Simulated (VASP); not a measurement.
# LiBH4: single point with r2SCAN+D3(BJ)

LiBH4:

```
CELL_PARAMETERS angstrom
0.00000 0.00000 5.39774
6.57839 -2.70657 2.69887
6.57839 2.70657 2.69887
ATOMIC_POSITIONS crystal
Li 0.02533 0.93902 0.03013
Li 0.72226 0.26301 0.21320
Li 0.53625 0.48882 0.49355
Li 0.23412 0.75599 0.73667
B 0.10554 0.89843 0.37518
B 0.88693 0.65214 0.12641
B 0.62504 0.38612 0.86252
B 0.38210 0.08036 0.66630
H 0.33737 0.95601 0.29758
H 0.14134 0.63978 0.05443
H 0.56395 0.27002 0.82430
H 0.19092 0.24953 0.63961
H 0.42695 0.37259 0.02407
H 0.35788 0.07109 0.51660
H 0.01503 0.13544 0.18580
H 0.87092 0.47385 0.36685
H 0.85569 0.30871 0.89809
H 0.61747 0.14715 0.58896
H 0.12902 0.70781 0.38209
H 0.76318 0.88570 0.00847
H 0.95487 0.82692 0.57981
H 0.86062 0.57621 0.03487
H 0.60071 0.62193 0.63146
H 0.41355 0.87899 0.89794
```

- Program: VASP 6.6.1
- Task: single point
- Functional: r2SCAN
- Dispersion: D3(BJ)
- Potentials or basis: VASP PAW PBE potentials, release 64 (Li_sv, B, H)
- Cutoff: 520 eV
- k mesh: 2 × 2 × 2
- Occupations: fermi-dirac, width 0.05 eV
- Spin: no spin polarisation
- Dipole correction: no
- Further INCAR settings: LREAL = Auto; ALGO = Normal; EDIFF = 1e-06; NBANDS = 38

The largest force is 3.090 eV/Å and the band gap on the k mesh is 5.00 eV (least direct gap 5.46 eV). The dispersion energy per atom is -0.040 eV.

Forces on the atoms (eV/Å):
```
Li   0.598 -0.468  1.029
Li   0.806  0.157 -0.643
Li   0.210 -0.173 -0.481
Li  -0.291 -0.010  0.188
B   -1.252 -0.408  0.225
B   -2.148 -0.381  0.310
B   -1.038 -1.593 -2.436
B    0.295 -1.091  1.216
H    0.461  1.200 -0.590
H    1.452  0.282 -0.791
H    0.915  0.680  0.660
H   -0.392  0.309  0.569
H   -0.636 -0.061  1.058
H    0.355  0.403  0.243
H   -1.263  0.969  0.408
H    0.091 -0.237  0.082
H    0.478 -0.078 -0.217
H    0.133 -0.157 -1.281
H    1.673 -1.106  0.180
H   -0.845  1.222 -0.018
H   -0.361 -0.084  0.707
H    0.726  0.027 -0.458
H    0.367  0.723  0.527
H   -0.331 -0.123 -0.486
```

Levels at points of the mesh, in eV from the valence-band top:
| k point | band 18 | band 19 | band 20 | band 21 | band 22 | band 23 |
| --- | --- | --- | --- | --- | --- | --- |
| (0.00, 0.00, 0.00) | -0.91 | -0.45 | -0.22 | 5.65 | 5.78 | 6.27 |
| (0.50, 0.00, 0.00) | -0.99 | -0.73 | -0.54 | 6.16 | 7.00 | 7.13 |
| (0.50, 0.50, 0.50) | -1.17 | -0.81 | -0.70 | 6.33 | 6.77 | 7.04 |
| (0.00, 0.50, 0.00) | -1.10 | -1.01 | -0.47 | 6.17 | 6.89 | 7.27 |
| (0.00, 0.00, 0.50) | -1.20 | -0.70 | -0.59 | 6.44 | 6.84 | 6.97 |
| (0.50, 0.50, 0.00) | -0.79 | -0.15 | 0.00 | 6.27 | 6.82 | 7.66 |
| (0.50, 0.00, 0.50) | -0.85 | -0.07 | -0.01 | 6.12 | 7.00 | 7.58 |
| (0.00, 0.50, 0.50) | -0.93 | -0.63 | -0.46 | 5.00 | 5.20 | 6.27 |

It took 9.3 min on 1 thread of Intel(R) Xeon(R) Platinum 8259CL CPU @ 2.50GHz (Skylake/Cascade Lake) (shared host), peak memory 0.45 GiB.

Caveat: the k points lie up to 0.63 Å⁻¹ apart; the atoms stand as in a frame of molecular dynamics; the PAW data sets were made with another functional, which shifts forces and pressure a little. A k mesh can miss the band edges.
